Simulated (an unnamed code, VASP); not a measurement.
# H21C10NO2 (free surface of ionic liquid Pyr13+ acetate at 300 K) in two plane-wave programs

Aim: how closely do two programs agree when they are given the same cell, functional and k mesh? The cell is taken from a series of runs on this material, whose earlier steps may have relaxed, scaled, displaced or heated it; both programs get it as it stands.

Program: the unnamed code. Level of theory: plane waves, with VASP 6.6.1 beside it; PBE with D3(BJ). Results are calculated unless marked as measured.

## Step 1: Set-up

The cell holds 136 atoms: 40 C, 4 N, 84 H and 8 O. Its edges and angles: a = 10.527 Å, b = 10.527 Å, c = 23.147 Å, α = 90.0°, β = 90.0°, γ = 90.0°. As first built, before any earlier steps moved the atoms or strained the cell (in the runner's words): 4 Pyr13+, 4 acetate placed at random, at 1.01 g/cm^3, as a film; overlaps pushed apart, then 10 ps at 340 K with MMFF94 bonds, angles, torsions, charges and radii (Halgren, J. Comput. Chem. 17, 490 (1996)) in harmonic and 12-6 forms; charges of ions scaled by 0.8. Snapshot after 30 ps at 300 K and fixed volume. Vacuum lies along c.

## Step 2: VASP: single point, PBE with D3(BJ)

With cell and atoms fixed, the geometry can't cause a difference; cores, projectors, grids and the points listed under the comparison can.

Lines of VASP's logs that name or quote its potential files are left out.

INCAR

```
SYSTEM = H21C10NO2
PREC = Accurate
ENCUT = 520
EDIFF = 1E-06
NELM = 120
ISMEAR = 0
SIGMA = 0.01
LREAL = Auto
ALGO = Normal
GGA = PE
IVDW = 12
NBANDS = 251
LORBIT = 11
LWAVE = .FALSE.
LCHARG = .FALSE.
ISIF = 2
LASPH = .TRUE.
GGA_COMPAT = .FALSE.
EFERMI = MIDGAP
```

POSCAR

```
H21C10NO2
1.0
   10.5269500000      0.0000000000      0.0000000000
    0.0000000000     10.5269500000      0.0000000000
    0.0000000000      0.0000000000     23.1473900000
C N H O
40 4 84 8
Direct
    0.4982100000      0.6497400000      0.6973300000
    0.4119700000      0.6248600000      0.6455000000
    0.3654900000      0.4840800000      0.6439600000
    0.2377500000      0.3157600000      0.6038400000
    0.3583300000      0.4614900000      0.5390000000
    0.2646400000      0.5089200000      0.4946100000
    0.1931500000      0.6081200000      0.5277900000
    0.1686300000      0.5348900000      0.5831000000
    0.4724600000      0.3038600000      0.3961700000
    0.5367200000      0.4334700000      0.3911300000
    0.6163800000      0.4352100000      0.3383200000
    0.7872200000      0.5547200000      0.3889800000
    0.6305600000      0.6755000000      0.3315900000
    0.6656900000      0.7202800000      0.2724900000
    0.7174200000      0.6106000000      0.2412300000
    0.7923000000      0.5426400000      0.2873300000
    0.7771700000      0.2046300000      0.6876100000
    0.7046600000      0.0951600000      0.6623400000
    0.6996400000      0.0971000000      0.5978800000
    0.7238400000      0.8683800000      0.5853300000
    0.6447600000      0.9964400000      0.5055900000
    0.5498400000      0.9048900000      0.4852000000
    0.4455900000      0.9404300000      0.5263200000
    0.5029800000      0.9686600000      0.5847600000
    0.1178600000      0.0418500000      0.1913700000
    0.0405200000      0.0096800000      0.2453700000
    0.1342100000      0.0148700000      0.2976600000
    0.9849400000      0.9089500000      0.3650000000
    0.9824200000      0.1453700000      0.3557000000
    0.0161300000      0.2100600000      0.4133400000
[... 100 atom lines left out ...]
    0.8038500000      0.5773600000      0.5834200000
    0.6509500000      0.4505600000      0.5498500000
    0.1042600000      0.6444800000      0.3059200000
    0.0933200000      0.4280600000      0.2985600000
    0.6929900000      0.0057400000      0.3640000000
    0.4826200000      0.0088100000      0.3452400000
```

KPOINTS

```
Automatic mesh
0
Gamma
1 1 1
0 0 0
```

PAW data sets: C, N, H and O (PBE family, release 64).

Launch:

```
export OMP_NUM_THREADS=3
mpirun -np 1 vasp_gam
```

Numbers of over 12 decimals in the logs are rounded to 6 here.

What it wrote:

```text
[banner, memory and clock lines left out]
running    1 mpi-ranks, on    1 nodes
[...]
Offloading initialized ...    1 GPUs detected
[...]
LDA part: xc-table for (Slater+PW92), standard interpolation
 POSCAR, INCAR and KPOINTS ok, starting setup
[...]
entering main loop
       N       E                     dE             d eps       ncg     rms          rms(c)
DAV:   1     0.253296537797E+04    0.25330E+04   -0.13768E+05   534   0.104E+03
DAV:   2    -0.374836098869E+03   -0.29078E+04   -0.27584E+04   689   0.246E+02
DAV:   3    -0.813759313841E+03   -0.43892E+03   -0.43548E+03   636   0.992E+01
DAV:   4    -0.828744957045E+03   -0.14986E+02   -0.14927E+02   652   0.221E+01
[...]
DAV:  26    -0.753706438433E+03   -0.41767E-05   -0.19590E-07   452   0.802E-04    0.362E-04
DAV:  27    -0.753706439498E+03   -0.10654E-05   -0.61930E-08   484   0.442E-04    0.176E-04
DAV:  28    -0.753706440425E+03   -0.92704E-06   -0.47362E-08   436   0.294E-04
   1 F= -.75941148E+03 E0= -.75941148E+03  d E =0.000000E+00
```

Parts of OUTCAR (step 2):

```text
  FREE ENERGIE OF THE ION-ELECTRON SYSTEM (eV)
  ---------------------------------------------------
  free  energy   TOTEN  =      -759.4114751576 eV

  energy  without entropy=     -759.4114751576  energy(sigma->0) =     -759.41147516
```

## Step 3: unnamed code: single point, PBE with D3(BJ)

The unnamed code runs on its default PAW (the set named soft_2) files.

The same cell, functional and mesh now go to the unnamed code, which takes its cutoff from its data sets.

input.yaml

```yaml
crystal:
  lattice:
    - [10.52695, 0.0, 0.0]
    - [0.0, 10.52695, 0.0]
    - [0.0, 0.0, 23.14739]
  atoms:
    - { symbol: C, position: [0.49821, 0.64974, 0.69733] }
    - { symbol: C, position: [0.41197, 0.62486, 0.6455] }
    - { symbol: C, position: [0.36549, 0.48408, 0.64396] }
    - { symbol: "N", position: [0.28298, 0.45559, 0.59422] }
    - { symbol: C, position: [0.23775, 0.31576, 0.60384] }
    - { symbol: C, position: [0.35833, 0.46149, 0.539] }
    - { symbol: C, position: [0.26464, 0.50892, 0.49461] }
    - { symbol: C, position: [0.19315, 0.60812, 0.52779] }
    - { symbol: C, position: [0.16863, 0.53489, 0.5831] }
    - { symbol: H, position: [0.51034, 0.75172, 0.70477] }
    - { symbol: H, position: [0.45698, 0.59709, 0.73394] }
    - { symbol: H, position: [0.58967, 0.60662, 0.68894] }
    - { symbol: H, position: [0.45787, 0.6553, 0.60611] }
    - { symbol: H, position: [0.32667, 0.68369, 0.65204] }
    - { symbol: H, position: [0.30947, 0.45484, 0.68357] }
    - { symbol: H, position: [0.44863, 0.4215, 0.6438] }
    - { symbol: H, position: [0.17413, 0.29841, 0.56746] }
    - { symbol: H, position: [0.31926, 0.25058, 0.60604] }
    - { symbol: H, position: [0.19089, 0.31843, 0.64343] }
    - { symbol: H, position: [0.398, 0.3697, 0.53061] }
    - { symbol: H, position: [0.42803, 0.53461, 0.53856] }
    - { symbol: H, position: [0.20666, 0.42946, 0.48038] }
    - { symbol: H, position: [0.3162, 0.54758, 0.45771] }
    - { symbol: H, position: [0.11192, 0.64407, 0.50555] }
    - { symbol: H, position: [0.25017, 0.69507, 0.53807] }
    - { symbol: H, position: [0.08343, 0.47488, 0.58195] }
    - { symbol: H, position: [0.15326, 0.5987, 0.62057] }
    - { symbol: C, position: [0.47246, 0.30386, 0.39617] }
    - { symbol: C, position: [0.53672, 0.43347, 0.39113] }
    - { symbol: C, position: [0.61638, 0.43521, 0.33832] }
    - { symbol: "N", position: [0.70126, 0.54942, 0.33877] }
    - { symbol: C, position: [0.78722, 0.55472, 0.38898] }
    - { symbol: C, position: [0.63056, 0.6755, 0.33159] }
    - { symbol: C, position: [0.66569, 0.72028, 0.27249] }
    - { symbol: C, position: [0.71742, 0.6106, 0.24123] }
    - { symbol: C, position: [0.7923, 0.54264, 0.28733] }
    - { symbol: H, position: [0.42133, 0.29071, 0.35573] }
    - { symbol: H, position: [0.53871, 0.22301, 0.40395] }
    - { symbol: H, position: [0.40622, 0.30651, 0.4306] }
    - { symbol: H, position: [0.47026, 0.50031, 0.38357] }
    - { symbol: H, position: [0.57393, 0.46351, 0.43283] }
    - { symbol: H, position: [0.68622, 0.35393, 0.33366] }
    - { symbol: H, position: [0.55974, 0.43972, 0.29823] }
    - { symbol: H, position: [0.73161, 0.5519, 0.42693] }
    - { symbol: H, position: [0.8474, 0.46239, 0.38052] }
    - { symbol: H, position: [0.84546, 0.64031, 0.38938] }
    - { symbol: H, position: [0.66806, 0.74569, 0.36499] }
    - { symbol: H, position: [0.52696, 0.66938, 0.3315] }
    - { symbol: H, position: [0.73795, 0.80003, 0.27566] }
    - { symbol: H, position: [0.58637, 0.75513, 0.24592] }
    - { symbol: H, position: [0.63612, 0.56175, 0.21882] }
    - { symbol: H, position: [0.7789, 0.63734, 0.20582] }
    - { symbol: H, position: [0.81182, 0.44232, 0.27744] }
    - { symbol: H, position: [0.87806, 0.59174, 0.30029] }
    - { symbol: C, position: [0.77717, 0.20463, 0.68761] }
    - { symbol: C, position: [0.70466, 0.09516, 0.66234] }
    - { symbol: C, position: [0.69964, 0.0971, 0.59788] }
    - { symbol: "N", position: [0.64336, 0.98087, 0.57004] }
    - { symbol: C, position: [0.72384, 0.86838, 0.58533] }
    - { symbol: C, position: [0.64476, 0.99644, 0.50559] }
    - { symbol: C, position: [0.54984, 0.90489, 0.4852] }
    - { symbol: C, position: [0.44559, 0.94043, 0.52632] }
    - { symbol: C, position: [0.50298, 0.96866, 0.58476] }
    - { symbol: H, position: [0.88082, 0.19198, 0.67649] }
    - { symbol: H, position: [0.75921, 0.28803, 0.66116] }
    - { symbol: H, position: [0.75813, 0.21587, 0.7328] }
    - { symbol: H, position: [0.75862, 0.00898, 0.67701] }
    - { symbol: H, position: [0.60843, 0.10124, 0.68019] }
    - { symbol: H, position: [0.79072, 0.11177, 0.57898] }
    - { symbol: H, position: [0.63952, 0.17592, 0.58853] }
    - { symbol: H, position: [0.82182, 0.89073, 0.57337] }
    - { symbol: H, position: [0.69062, 0.78649, 0.55921] }
    - { symbol: H, position: [0.71886, 0.84242, 0.63321] }
    - { symbol: H, position: [0.60508, 0.09033, 0.49665] }
    - { symbol: H, position: [0.74326, 0.98183, 0.48782] }
    - { symbol: H, position: [0.51444, 0.91947, 0.44068] }
    - { symbol: H, position: [0.57786, 0.80666, 0.49445] }
    - { symbol: H, position: [0.39222, 0.02329, 0.51095] }
    - { symbol: H, position: [0.37115, 0.86483, 0.53] }
    - { symbol: H, position: [0.48566, 0.88839, 0.61454] }
    - { symbol: H, position: [0.46571, 0.05502, 0.60513] }
    - { symbol: C, position: [0.11786, 0.04185, 0.19137] }
    - { symbol: C, position: [0.04052, 0.00968, 0.24537] }
    - { symbol: C, position: [0.13421, 0.01487, 0.29766] }
    - { symbol: "N", position: [0.06421, 0.02345, 0.35386] }
    - { symbol: C, position: [0.98494, 0.90895, 0.365] }
    - { symbol: C, position: [0.98242, 0.14537, 0.3557] }
    - { symbol: C, position: [0.01613, 0.21006, 0.41334] }
    - { symbol: C, position: [0.15025, 0.16498, 0.42495] }
    - { symbol: C, position: [0.15954, 0.03479, 0.40481] }
    - { symbol: H, position: [0.16007, 0.13482, 0.19728] }
    - { symbol: H, position: [0.05404, 0.04994, 0.15405] }
    - { symbol: H, position: [0.1854, 0.97164, 0.17889] }
    - { symbol: H, position: [0.0237, 0.90816, 0.24395] }
    - { symbol: H, position: [0.9533, 0.06542, 0.25453] }
    - { symbol: H, position: [0.19141, 0.92964, 0.29961] }
    - { symbol: H, position: [0.19518, 0.10223, 0.29799] }
    - { symbol: H, position: [0.05724, 0.83515, 0.3749] }
    - { symbol: H, position: [0.93517, 0.88485, 0.32467] }
    - { symbol: H, position: [0.92164, 0.92839, 0.40122] }
    - { symbol: H, position: [0.88672, 0.11596, 0.35556] }
    - { symbol: H, position: [0.01099, 0.21017, 0.31749] }
    - { symbol: H, position: [0.95033, 0.16579, 0.44395] }
    - { symbol: H, position: [0.99922, 0.30367, 0.41168] }
    - { symbol: H, position: [0.2052, 0.22334, 0.39844] }
    - { symbol: H, position: [0.17697, 0.17219, 0.47104] }
    - { symbol: H, position: [0.13826, 0.96778, 0.44007] }
    - { symbol: H, position: [0.25414, 0.01429, 0.38634] }
    - { symbol: C, position: [0.01428, 0.9119, 0.64243] }
    - { symbol: C, position: [0.09948, 0.01067, 0.61122] }
    - { symbol: O, position: [0.21406, 0.01405, 0.62871] }
    - { symbol: O, position: [0.04067, 0.0812, 0.57601] }
    - { symbol: H, position: [0.05219, 0.87564, 0.68395] }
    - { symbol: H, position: [0.99211, 0.83769, 0.61173] }
    - { symbol: H, position: [0.92386, 0.96264, 0.64895] }
    - { symbol: C, position: [0.85623, 0.38449, 0.53428] }
    - { symbol: C, position: [0.76366, 0.4753, 0.56143] }
    - { symbol: O, position: [0.80385, 0.57736, 0.58342] }
    - { symbol: O, position: [0.65095, 0.45056, 0.54985] }
    - { symbol: H, position: [0.9015, 0.30916, 0.56371] }
    - { symbol: H, position: [0.92782, 0.44487, 0.51237] }
    - { symbol: H, position: [0.80764, 0.33144, 0.50008] }
    - { symbol: C, position: [0.20656, 0.54366, 0.22657] }
    - { symbol: C, position: [0.12696, 0.53901, 0.2831] }
    - { symbol: O, position: [0.10426, 0.64448, 0.30592] }
    - { symbol: O, position: [0.09332, 0.42806, 0.29856] }
    - { symbol: H, position: [0.17608, 0.48558, 0.19094] }
    - { symbol: H, position: [0.30437, 0.51849, 0.24018] }
    - { symbol: H, position: [0.20732, 0.63947, 0.21057] }
    - { symbol: C, position: [0.62994, 0.07976, 0.27228] }
    - { symbol: C, position: [0.60068, 0.03056, 0.33146] }
    - { symbol: O, position: [0.69299, 0.00574, 0.364] }
    - { symbol: O, position: [0.48262, 0.00881, 0.34524] }
    - { symbol: H, position: [0.71871, 0.04309, 0.26388] }
    - { symbol: H, position: [0.6381, 0.18576, 0.2775] }
    - { symbol: H, position: [0.55972, 0.05726, 0.23994] }
kpoints:
  mp_grid: { grid: [1, 1, 1] }
hamiltonian:
  xc: pbe
  dispersion: d3bj
scf:
  occupations: { method: fixed }
output:
  forces: true
  populations: true
  dos:
    method: { smearing: { sigma: 0.08 } }
    de: 0.1
    projected: { site_lists: { C: [C], H: [H], "N": ["N"], O: [O] } }
  eigenvalues: true
  write_density: true
  write_potential: true
  volumetric_format: npy
  elf: true
```

Launch:

```
dft run input.yaml --threads 4 --pin off --max-ram 15872MiB --backend cpu --events-out ev --progress --plain --runs-dir out
```

What it wrote:

```text
Engine: dft, x86_64-unknown-linux-gnu
Pseudopotentials: kind: paw
Pseudopotential: C, paw, valence charge 4, recommended cutoff 420 eV (normal), C.paw
Pseudopotential: N, paw, valence charge 5, recommended cutoff 420 eV (normal), N.paw
Pseudopotential: H, paw, valence charge 1, recommended cutoff 420 eV (normal), H.paw
Pseudopotential: O, paw, valence charge 6, recommended cutoff 420 eV (normal), O.paw
Functional definition: PBE
  parameter kappa = 0.804
  parameter beta = 0.066725
  exchange = pbe_x(kappa = kappa, mu = beta*pi^2/3)
  correlation = pbe_c(beta = beta)
Crystal: 136 atoms, lattice volume = 2565.117 Å³
Basis set: ecut = 420 eV, 50193 PW (Γ), exchange–correlation on 144×144×320 points (8 copies of the dense FFT grid, shifted against one another)
Bands: 292, of which v1, the nominal top of the filled ones, is band 156 counted from 1 (155 counted from 0)
Symmetry: 1 space group operations
Space group: P1 (ITA 1), of the structure as read, at distance tolerance 1.4e-4 Å
k-points: 1
Non-local potential: C, projectors of the file, l = 0: 2, l = 1: 2, l = 2: 1
Non-local potential: N, projectors of the file, l = 0: 2, l = 1: 2, l = 2: 1
Non-local potential: H, projectors of the file, l = 0: 2, l = 1: 1
Non-local potential: O, projectors of the file, l = 0: 2, l = 1: 2, l = 2: 1
PAW form: soft (Blöchl's): semilocal exchange-correlation on the pseudo side does not see the compensation charge
PAW one-centre angular grid: C, 110 points (default); XC on 64 Gauss nodes
PAW one-centre angular grid: N, 110 points (default); XC on 64 Gauss nodes
PAW one-centre angular grid: H, 110 points (default); XC on 64 Gauss nodes
PAW one-centre angular grid: O, 110 points (default); XC on 64 Gauss nodes
Initial density: superposition of atomic densities (neutral atoms: chi_scale 0, normalization atom), corrected by the library's trained network
Initial wavefunctions: pseudopotential atomic-orbital guess
Functional: x = pbe(κ = 0.804, μ = 0.219515), c = pbe(β = 0.066725)
SCF iter   1: F=—  HF=-17460.139295 eV  |F-HF|=—  |Δ(HF+E_count)|=         —  Δρ=5.26e-3  dr2=1.52e0  ethr=1.77e-3  ⟨swp⟩=5.0  Hψ=1031  notcnv=0  defer=134
preconditioner: auto → Resta (q_TF=auto, 1.920 Å⁻¹)  ε∞=1.8  [insulator: Δε(μ)=3.506 eV  Ē_g=14.272 eV  n_scr=322 (ndim 8)  ℏωp=12.6 eV  f_vac=0.539  ε∞_Penn≈1.8  vacuum switching on, ρ_ref=1.5e-2 e/Å³]
SCF iter   2: F=—  HF=-17459.673400 eV  |F-HF|=—  |Δ(HF+E_count)|=   4.66e-1  Δρ=3.17e-3  dr2=2.30e-1  ethr=4.88e-4  ⟨swp⟩=2.0  Hψ=494  notcnv=0  defer=132
SCF iter   3: F=—  HF=-17459.631109 eV  |F-HF|=—  |Δ(HF+E_count)|=   4.23e-2  Δρ=1.35e-3  dr2=6.55e-2  ethr=7.39e-5  ⟨swp⟩=2.0  Hψ=490  notcnv=0  defer=134
SCF iter   4: F=—  HF=-17459.622400 eV  |F-HF|=—  |Δ(HF+E_count)|=   8.71e-3  Δρ=8.72e-4  dr2=1.86e-2  ethr=2.10e-5  ⟨swp⟩=3.0  Hψ=321  notcnv=0  defer=134
SCF iter   5: F=—  HF=-17459.620009 eV  |F-HF|=—  |Δ(HF+E_count)|=   2.39e-3  Δρ=3.20e-4  dr2=2.22e-3  ethr=5.95e-6  ⟨swp⟩=3.0  Hψ=491  notcnv=0  defer=134
SCF iter   6: F=—  HF=-17459.619764 eV  |F-HF|=—  |Δ(HF+E_count)|=   2.45e-4  Δρ=9.20e-5  dr2=1.26e-4  ethr=7.12e-7  ⟨swp⟩=2.0  Hψ=316  notcnv=0  defer=134
SCF iter   7: F=—  HF=-17459.619848 eV  |F-HF|=—  |Δ(HF+E_count)|=   8.45e-5  Δρ=2.62e-5  dr2=1.16e-5  ethr=4.04e-8  ⟨swp⟩=3.0  Hψ=318  notcnv=0  defer=134
SCF iter   8: F=—  HF=-17459.620638 eV  |F-HF|=—  |Δ(HF+E_count)|=   7.90e-4  Δρ=1.43e-5  dr2=4.58e-6  ethr=3.73e-9  ⟨swp⟩=3.0  Hψ=326  notcnv=0  defer=130
SCF iter   9: F=—  HF=-17459.620638 eV  |F-HF|=—  |Δ(HF+E_count)|=   1.90e-7  Δρ=3.80e-6  dr2=2.52e-7  ethr=1.47e-9  ⟨swp⟩=3.0  Hψ=321  notcnv=0  defer=130
SCF iter  10: F=-17459.620638 eV  HF=-17459.620638 eV  |F-HF|=1.50e-8  |Δ(HF+E_count)|=   1.37e-7  Δρ=1.30e-6  dr2=2.96e-8  ethr=3.21e-11  ⟨swp⟩=29.0  Hψ=3239  notcnv=0
SCF 1 converged in 10 iterations: F = -17459.620638 eV  dr2 = 2.96e-8
  greatest PAW one-centre occupation: 0.872 electrons in one spin orbital (limit 2), on the O atom at site 118 (counted from 0), in its partial waves of l = 0
[...]
atom  85  N     -0.31699103     0.48301117     0.96893971
  atom  86  C      0.93439335    -0.63172115    -0.46265660
  atom  87  C      2.17674608     1.49217010    -0.79873220
  atom  88  C     -0.59297915    -4.99020886    -0.01886971
  atom  89  C     -0.77688789     1.42563537     1.53389617
  atom  90  C      0.59980473    -1.30350176    -0.78654962
  atom  91  H      0.49314871     0.34214893    -0.12825957
  atom  92  H     -0.10293241     0.06051903    -0.07988865
  atom  93  H      0.88555627    -0.70807862     0.17900334
  atom  94  H     -0.95560029    -0.40575579    -0.27266433
  atom  95  H      0.47009098    -0.19210776    -0.50457317
  atom  96  H      0.41891895    -0.30729992    -0.08042961
  atom  97  H     -0.25757810    -0.67435864    -0.26550666
  atom  98  H     -0.75357351    -0.11581478    -0.14436263
  atom  99  H     -0.16989706    -0.02514068     0.49957010
  atom 100  H     -0.14428509    -0.07462778    -0.07187011
  atom 101  H     -1.52924049    -0.32946097    -0.43999166
  atom 102  H     -0.46066563    -1.00100349     1.18454821
  atom 103  H     -0.02936465     0.21945454     0.53273239
  atom 104  H     -0.30593468     3.85948986    -0.09364089
  atom 105  H      1.62429833     1.25581130    -0.81110686
  atom 106  H      0.01356856     0.11385818    -0.28059999
  atom 107  H     -0.29993993    -0.13211411    -0.46400589
  atom 108  H     -0.12864925    -0.20428676     0.22055127
[...]
atom 129  H      0.20596331     0.84972801    -0.17958085
  atom 130  C     -1.34544907     2.03614149     0.88375425
  atom 131  C     -2.82149690    -1.43020668     1.20645054
  atom 132  O      0.89212400     0.15896849     0.37128267
  atom 133  O      1.31601151     0.45885105    -0.50273453
  atom 134  H      2.34207440    -0.71092556    -1.09758532
  atom 135  H     -0.02808025    -0.64904068    -0.42421475
  atom 136  H     -0.37364858    -0.07469284    -0.31444943
  max |Σ_I F_I| component: 5.33e-5 eV/Å
--- Band table (eV) ---
  k-point 0: bands = [... 152 lower, -1.7545, -1.7507, -1.7179, -1.5616, 1.2099, 1.4368, 1.6052, 1.9105, ... 132 higher]
--- Löwdin populations: 136 sites ---
  site symbol       q [e]
     0      C      4.4590
     1      C      4.2699
     2      C      4.1753
     3      N      4.8841
     4      C      4.3337
     5      C      4.1834
     6      C      4.2720
     7      C      4.2714
     8      C      4.1817
     9      H      0.8005
    10      H      0.8117
    11      H      0.7830
    12      H      0.8135
    13      H      0.8155
    14      H      0.8157
    15      H      0.7821
    16      H      0.7775
    17      H      0.7824
    18      H      0.7616
    19      H      0.7860
    20      H      0.7757
    21      H      0.8150
    22      H      0.7965
    23      H      0.7683
[...]
128      H      0.8048
   129      C      4.5298
   130      C      3.4501
   131      O      6.5784
   132      O      6.5990
   133      H      0.7929
   134      H      0.8265
   135      H      0.7875
  spilling = 0.013845 (of n_electrons = 312.000000)
```

Wall time 17 s (4 threads of Intel Xeon Platinum 8488C (Sapphire Rapids), shared host); peak memory 2.6 GiB.

In the SCF lines HF is the Harris–Foulkes energy and dr2 the Hartree energy of the density residual, in eV; the loop may stop once dr2 is under the threshold and the program's other checks hold. Hψ counts applications of the Hamiltonian.

(Part 1 of 2 ends here.)

[Lines on the potential files, build, host, timing and source positions are cut from VASP's logs without a mark.]

[Logs are printed without paths, hosts, clocks, repeated set-up lines and the standing remarks that a program may print on its own settings, such as how far it seeks lower states.]

[Hosts, paths, dates, database ids (printed as entryN), source tags and the programs' standing remarks are cut or masked in the printed files.]

[VASP runs that did not converge can be left out without a line of their own.]

[The MMFF94 radii named for the starting cell were scaled by 0.96; in molecules described by MMFF94, hydrogen bound to N, O or S took a small fixed 12-6 site in their place.]
